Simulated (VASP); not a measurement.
## Relaxed cell of Li2S: a test of cutoff and mesh

How far does the relaxed cell of Li2S depend on cutoff and k mesh? The starting structure is a measured crystal structure from the Crystallography Open Database. The first relaxation on each setting starts from this cell expanded by 3 % in volume.

Main program and level: VASP 6.6.1; Kohn-Sham DFT with plane waves and PAW; PBEsol.

### 1. The starting structure

It takes space group Fm-3m (No. 225, cubic). The conventional cell has a = 5.708 Å, b = 5.708 Å, c = 5.708 Å, α = 90.00°, β = 90.00°, γ = 90.00°. Nearest to S lie 8 Li at 2.47 Å. Nearest to Li lie 4 S at 2.47 Å. Farther neighbours and most contacts between anions are not listed.

Coordinates:

```
S Li
1.0
     0.00000    2.85400    2.85400
     2.85400    0.00000    2.85400
     2.85400    2.85400    0.00000
S Li
1 2
Direct
  0.00000 0.00000 0.00000
  0.75000 0.75000 0.75000
  0.25000 0.25000 0.25000
```

### 2. Reference relaxation

This run starts from the cell of an earlier relaxation, which isn't shown; the restart sets up the plane waves anew.

The input, INCAR:

```
SYSTEM = Li2S
PREC = Accurate
ENCUT = 650
EDIFF = 1E-06
NELM = 100
ISMEAR = 1
SIGMA = 0.15
LREAL = .FALSE.
ALGO = Normal
GGA = PS
NBANDS = 12
LORBIT = 11
LWAVE = .FALSE.
LCHARG = .FALSE.
KPAR = 4
IBRION = 2
NSW = 50
ISIF = 3
EDIFFG = -0.006
```

The input, POSCAR:

```
Li2S
1.0
    0.0000000000      2.8260379614      2.8260379614
    2.8260379614      0.0000000000      2.8260379614
    2.8260379614      2.8260379614      0.0000000000
S Li
1 2
Direct
    0.0000000000      0.0000000000      0.0000000000
    0.7500000000      0.7500000000      0.7500000000
    0.2500000000      0.2500000000      0.2500000000
```

The input, KPOINTS:

```
Automatic mesh
0
Gamma
12 12 12
0 0 0
```

The projector-augmented-wave data sets are S and Li_sv (PBE family, release 64).

Command:

```bash
$ mpirun -np 4 vasp_std
```

The program printed:

```text
[banner, memory and clock lines left out]
running    4 mpi-ranks, on    1 nodes
 distrk:  each k-point on    1 cores,    4 groups
 distr:  one band on    1 cores,    1 groups

 POSCAR found type information on POSCAR S Li
 POSCAR found :  2 types and       3 ions
|                                                                             |
|               ----> ADVICE to this user running VASP <----                  |
|                                                                             |
|     You enforced a specific xc type in the INCAR file but a different       |
|     [... a line on the potential file left out ...]
|     I HOPE YOU KNOW WHAT YOU ARE DOING!                                     |
|                                                                             |

 LDA part: xc-table for (Slater+PW92), standard interpolation
 POSCAR, INCAR and KPOINTS ok, starting setup
 FFT: planning ... GRIDC
 FFT: planning ... GRID_SOFT
 FFT: planning ... GRID
 WAVECAR not read
 entering main loop
       N       E                     dE             d eps       ncg     rms          rms(c)
DAV:   1     0.503874936607E+02    0.50387E+02   -0.62266E+03  1728   0.114E+03
DAV:   2    -0.527735916001E+01   -0.55665E+02   -0.52519E+02  2064   0.219E+02
DAV:   3    -0.124285709640E+02   -0.71512E+01   -0.71070E+01  3168   0.538E+01
DAV:   4    -0.126658941575E+02   -0.23732E+00   -0.23721E+00  2460   0.119E+01
DAV:   5    -0.126709847962E+02   -0.50906E-02   -0.50903E-02  2560   0.149E+00    0.362E+00
DAV:   6    -0.123969089363E+02    0.27408E+00   -0.45841E-01  2072   0.287E+00    0.261E+00
DAV:   7    -0.123724609842E+02    0.24448E-01   -0.12426E-01  2408   0.169E+00    0.151E+00
DAV:   8    -0.123769272569E+02   -0.44663E-02   -0.25010E-02  2420   0.961E-01    0.588E-01
DAV:   9    -0.123765502416E+02    0.37702E-03   -0.75935E-04  2280   0.178E-01    0.382E-01
DAV:  10    -0.123766018651E+02   -0.51624E-04   -0.81641E-04  1880   0.164E-01    0.190E-01
DAV:  11    -0.123765968378E+02    0.50274E-05   -0.49177E-05  2316   0.593E-02    0.789E-02
DAV:  12    -0.123765968331E+02    0.46890E-08   -0.26597E-06  2296   0.140E-02
   1 F= -.12376597E+02 E0= -.12376917E+02  d E =-.123766E+02
 curvature:   0.00 expect dE= 0.000E+00 dE for cont linesearch  0.000E+00
 trial: gam= 0.00000 g(F)=  0.850E-47 g(S)=  0.894E-05 ort = 0.000E+00 (trialstep = 0.100E+01)
 search vector abs. value=  0.894E-05
 reached required accuracy - stopping structural energy minimisation
```

Run time: 7.8 s. Hardware: 4 MPI ranks of Intel Xeon 6975P-C (Granite Rapids), shared host; peak memory 0.86 GiB.

Lines that name or quote the potential files are left out of all logs, and their timing lines are given in words.

From OUTCAR (step 2):

```text
ion  position               nearest neighbor table
   1  0.000  0.000  0.000-   2 2.45   2 2.45   2 2.45   3 2.45   3 2.45   3 2.45   3 2.45   2 2.45

  LATTYP: Found a face centered cubic cell.
 ALAT       =     5.6520759228

 Subroutine GETGRP returns: Found 48 space group operations
 (whereof 48 operations were pure point group operations)

The static configuration has the point symmetry O_h .

 Found     72 irreducible k-points:

   k-points           NKPTS =     72   k-points in BZ     NKDIM =     72   number of bands    NBANDS=     12

   dimension x,y,z NGX =    36 NGY =   36 NGZ =   36
   dimension x,y,z NGXF=    72 NGYF=   72 NGZF=   72

   ENCUT  =  650.0 eV  47.77 Ry    6.91 a.u.   8.31  8.31  8.31*2*pi/ulx,y,z

   NELECT =      12.0000    total number of electrons

 k-points in reciprocal lattice and weights: Automatic mesh
   0.00000000  0.00000000  0.00000000       0.001
   0.08333333  0.00000000  0.00000000       0.005
   0.16666667  0.00000000  0.00000000       0.005
   0.25000000  0.00000000  0.00000000       0.005
   0.33333333  0.00000000  0.00000000       0.005
   0.41666667  0.00000000  0.00000000       0.005
   0.50000000  0.00000000  0.00000000       0.002
   0.08333333  0.08333333  0.00000000       0.003
   0.16666667  0.08333333  0.00000000       0.014
[...]
-0.33333333  0.50000000  0.16666667       0.007
  -0.25000000  0.50000000  0.25000000       0.003

 average (electrostatic) potential at core
       1 -87.7512       2 -61.1878       3 -61.1878

 E-fermi :   1.6058

 k-point     1 :       0.0000    0.0000    0.0000
  band No.  band energies     occupation
    ...
      2     -41.8360      2.00000
      3      -9.5206      2.00000
      4       1.5639      1.45222
      5       1.5639      1.45222
      6       1.5639      1.45222
      7       5.7913      0.00000
      8       7.7220      0.00000
      9       7.7220      0.00000
     10       7.7221      0.00000
     11      12.7605      0.00000
    ...

 k-point     2 :       0.0833    0.0000    0.0000
  band No.  band energies     occupation
    ...
      2     -41.8369      2.00000
      3      -9.4936      2.00000
      4       1.2574      2.00493
      5       1.5206      1.80998
      6       1.5206      1.80998
      7       6.0145      0.00000
      8       7.8381      0.00000
      9       7.8381      0.00000
     10       7.8917      0.00000
     11      12.1256      0.00000
    ...

 k-point     3 :       0.1667    0.0000    0.0000
  band No.  band energies     occupation
    ...
      2     -41.8393      2.00000
      3      -9.4175      2.00000
      4       0.5623      2.00000
      5       1.4092      2.06891
      6       1.4092      2.06891
      7       6.4649      0.00000
      8       8.1052      0.00000
      9       8.1053      0.00000
     10       8.3635      0.00000
     11      11.4789      0.00000
    ...

  Total       -0.0136151     -0.0136151     -0.0136151      0.0000000      0.0000000      0.0000000
  in kB       -0.4832438     -0.4832438     -0.4832438      0.0000000      0.0000000      0.0000000
  external PRESSURE =      -0.4832438 kB  Pullay stress =       0.0000000 kB

  energy-cutoff  :      650.00
  volume of cell :       45.14
      direct lattice vectors                 reciprocal lattice vectors
     0.000000000  2.826037961  2.826037961    -0.176926144  0.176926144  0.176926144
     2.826037961  0.000000000  2.826037961     0.176926144 -0.176926144  0.176926144
     2.826037961  2.826037961  0.000000000     0.176926144  0.176926144 -0.176926144

 POSITION                                       TOTAL-FORCE (eV/Angst)
 -----------------------------------------------------------------------------------
      0.00000      0.00000      0.00000        -0.000000      0.000000     -0.000000
      4.23906      4.23906      4.23906         0.000000      0.000000     -0.000000
      1.41302      1.41302      1.41302        -0.000000     -0.000000      0.000000
 -----------------------------------------------------------------------------------
    total drift:                                0.000000      0.000000      0.000000

  FREE ENERGIE OF THE ION-ELECTRON SYSTEM (eV)
  ---------------------------------------------------
  free  energy   TOTEN  =       -12.3765968331 eV

  energy  without entropy=      -12.3775566444  energy(sigma->0) =      -12.37691677

 reached required accuracy - stopping structural energy minimisation

 total charge
# of ion       s       p       d       tot
------------------------------------------
    1        1.297   2.478   0.000   3.775
    2        2.023   0.067   0.000   2.090
    3        2.023   0.067   0.000   2.090
--------------------------------------------------
tot          5.343   2.611   0.000   7.954

[... 3 further parts left out ...]
```

The PAW data sets were made with PBE, which is usual practice but a small mismatch for other functionals. Methfessel-Paxton smearing is not meant for a cell with a gap. The run keeps the 48 symmetry operations of its start, so it cannot find a distortion of lower symmetry.

The reference relaxation ends at 15.047 Å³ an atom.

### 3. Relaxation with a cutoff of 500 eV

Against step 2 the input has ENCUT = 500. This run starts from the cell of an earlier relaxation, which isn't shown; the restart sets up the plane waves anew.

Edit INCAR of step 2 so:

```diff
@@ -2,3 +2,3 @@
 PREC = Accurate
-ENCUT = 650
+ENCUT = 500
 EDIFF = 1E-06
```

The input, POSCAR:

```
Li2S
1.0
    0.0000000000      2.8272737151      2.8272737151
    2.8272737151      0.0000000000      2.8272737151
    2.8272737151      2.8272737151      0.0000000000
S Li
1 2
Direct
    0.0000000000      0.0000000000      0.0000000000
    0.7500000000      0.7500000000      0.7500000000
    0.2500000000      0.2500000000      0.2500000000
```

KPOINTS is that of step 2.

Command:

```bash
$ mpirun -np 4 vasp_std
```

The program printed:

```text
[banner, memory and clock lines left out]
running    4 mpi-ranks, on    1 nodes
[...]
[... a notice as in an earlier step ...]

 LDA part: xc-table for (Slater+PW92), standard interpolation
 POSCAR, INCAR and KPOINTS ok, starting setup
[...]
entering main loop
       N       E                     dE             d eps       ncg     rms          rms(c)
DAV:   1     0.434984686251E+02    0.43498E+02   -0.53237E+03  1736   0.946E+02
DAV:   2    -0.581351668502E+01   -0.49312E+02   -0.46769E+02  2100   0.196E+02
DAV:   3    -0.124944942298E+02   -0.66810E+01   -0.66437E+01  3268   0.491E+01
DAV:   4    -0.126656833865E+02   -0.17119E+00   -0.17110E+00  2324   0.104E+01
[...]
DAV:  10    -0.123749705749E+02   -0.43794E-04   -0.84608E-04  1828   0.167E-01    0.200E-01
DAV:  11    -0.123749691298E+02    0.14451E-05   -0.52948E-05  2320   0.596E-02    0.838E-02
DAV:  12    -0.123749690599E+02    0.69940E-07   -0.38136E-06  2228   0.163E-02
   1 F= -.12374969E+02 E0= -.12375291E+02  d E =-.123750E+02
[...]
N       E                     dE             d eps       ncg     rms          rms(c)
DAV:   1    -0.123750724930E+02   -0.10336E-03   -0.14150E-03  1776   0.246E-01    0.598E-02
DAV:   3    -0.123749891365E+02    0.10891E-04   -0.34956E-05  1984   0.326E-02    0.185E-02
DAV:   4    -0.123749887025E+02    0.43401E-06   -0.15681E-06  1848   0.874E-03
   2 F= -.12374989E+02 E0= -.12375309E+02  d E =-.196426E-04
 trial-energy change:   -0.000020  1 .order   -0.000033   -0.000053   -0.000013
 step:   1.3288(harm=  1.3288)  dis= 0.00000  next Energy=   -12.375004 (dE=-0.352E-04)
 reached required accuracy - stopping structural energy minimisation
```

Run time: 8 s. Hardware: 4 MPI ranks; peak memory 0.68 GiB.

Parts of OUTCAR (step 3):

```text
  Total       -0.0082051     -0.0082051     -0.0082051      0.0000000     -0.0000000      0.0000000
  in kB       -0.2913105     -0.2913105     -0.2913105      0.0000000     -0.0000000      0.0000000
  external PRESSURE =      -0.2913105 kB  Pullay stress =       0.0000000 kB

 POSITION                                       TOTAL-FORCE (eV/Angst)
 -----------------------------------------------------------------------------------
      2.82577      2.82577     -0.00000         0.000000      0.000000      0.000000
      4.23865      4.23865      4.23865        -0.000000      0.000000      0.000000
      1.41288      1.41288      1.41288        -0.000000     -0.000000     -0.000000
 -----------------------------------------------------------------------------------
    total drift:                                0.000000     -0.000000      0.000000

  FREE ENERGIE OF THE ION-ELECTRON SYSTEM (eV)
  ---------------------------------------------------
  free  energy   TOTEN  =       -12.3749887025 eV

  energy  without entropy=      -12.3759484790  energy(sigma->0) =      -12.37530863

[... 2 parts as in an earlier step ...]

[... 2 further parts left out ...]
[key lines of the parts left out:]
E-fermi :   1.6089
```

The log as kept lacks single lines of electronic cycles.

With a cutoff of 500 eV the cell ends at 15.042 Å³ an atom, -0.03 % from the reference.

### 4. Relaxation with a 6×6×6 mesh

Against step 2 the input has a 6×6×6 mesh. This run starts from the cell of an earlier relaxation, which isn't shown; the restart sets up the plane waves anew.

Edit INCAR of step 3 so:

```diff
@@ -2,3 +2,3 @@
 PREC = Accurate
-ENCUT = 500
+ENCUT = 650
 EDIFF = 1E-06
```

The input, POSCAR:

```
Li2S
1.0
    0.0000000000      2.8260492420      2.8260492420
    2.8260492420      0.0000000000      2.8260492420
    2.8260492420      2.8260492420      0.0000000000
S Li
1 2
Direct
    0.0000000000      0.0000000000      0.0000000000
    0.7500000000      0.7500000000      0.7500000000
    0.2500000000      0.2500000000      0.2500000000
```

The input, KPOINTS:

```
Automatic mesh
0
Gamma
6 6 6
0 0 0
```

Command:

```bash
$ mpirun -np 4 vasp_std
```

The program printed:

```text
[... set-up lines as in an earlier step ...]
 entering main loop
       N       E                     dE             d eps       ncg     rms          rms(c)
DAV:   1     0.498094235132E+02    0.49809E+02   -0.60866E+03   384   0.112E+03
DAV:   2    -0.508088651364E+01   -0.54890E+02   -0.52220E+02   444   0.221E+02
DAV:   3    -0.124424289296E+02   -0.73615E+01   -0.73231E+01   700   0.548E+01
DAV:   4    -0.126662179302E+02   -0.22379E+00   -0.22366E+00   552   0.122E+01
[...]
DAV:  10    -0.123763767272E+02   -0.37910E-04   -0.92952E-04   412   0.175E-01    0.221E-01
DAV:  11    -0.123763646628E+02    0.12064E-04   -0.61644E-05   512   0.665E-02    0.837E-02
DAV:  12    -0.123763643263E+02    0.33647E-06   -0.34651E-06   532   0.156E-02
   1 F= -.12376364E+02 E0= -.12376851E+02  d E =-.123764E+02
[...]
reached required accuracy - stopping structural energy minimisation
```

It took 4.4 s on 4 MPI ranks; peak memory 0.75 GiB; 9.6 s of CPU time.

Parts of OUTCAR (step 4):

```text
  Total       -0.0155789     -0.0155789     -0.0155789     -0.0000000      0.0000000     -0.0000000
  in kB       -0.5529391     -0.5529391     -0.5529391     -0.0000000      0.0000000     -0.0000000
  external PRESSURE =      -0.5529391 kB  Pullay stress =       0.0000000 kB

 POSITION                                       TOTAL-FORCE (eV/Angst)
 -----------------------------------------------------------------------------------
      0.00000      0.00000      0.00000         0.000000      0.000000      0.000000
      4.23907      4.23907      4.23907         0.000000      0.000000      0.000000
      1.41302      1.41302      1.41302        -0.000000     -0.000000     -0.000000
 -----------------------------------------------------------------------------------
    total drift:                                0.000000      0.000000      0.000000

  FREE ENERGIE OF THE ION-ELECTRON SYSTEM (eV)
  ---------------------------------------------------
  free  energy   TOTEN  =       -12.3763643263 eV

  energy  without entropy=      -12.3778254557  energy(sigma->0) =      -12.37685137

[... 1 part as in an earlier step ...]

[... 3 further parts left out ...]
[key lines of the parts left out:]
E-fermi :   1.6131
```

With a 6×6×6 mesh the cell ends at 15.047 Å³ an atom, +0.00 % from the reference.

(Part 1 of 2 ends here.)

[Lines on the potential files, build, host, timing and source positions are cut from VASP's logs without a mark.]

[Logs are printed without paths, hosts, clocks, repeated set-up lines and the standing remarks that a program may print on its own settings, such as how far it seeks lower states.]

[Hosts, paths, dates, database ids (printed as entryN), source tags and the programs' standing remarks are cut or masked in the printed files.]
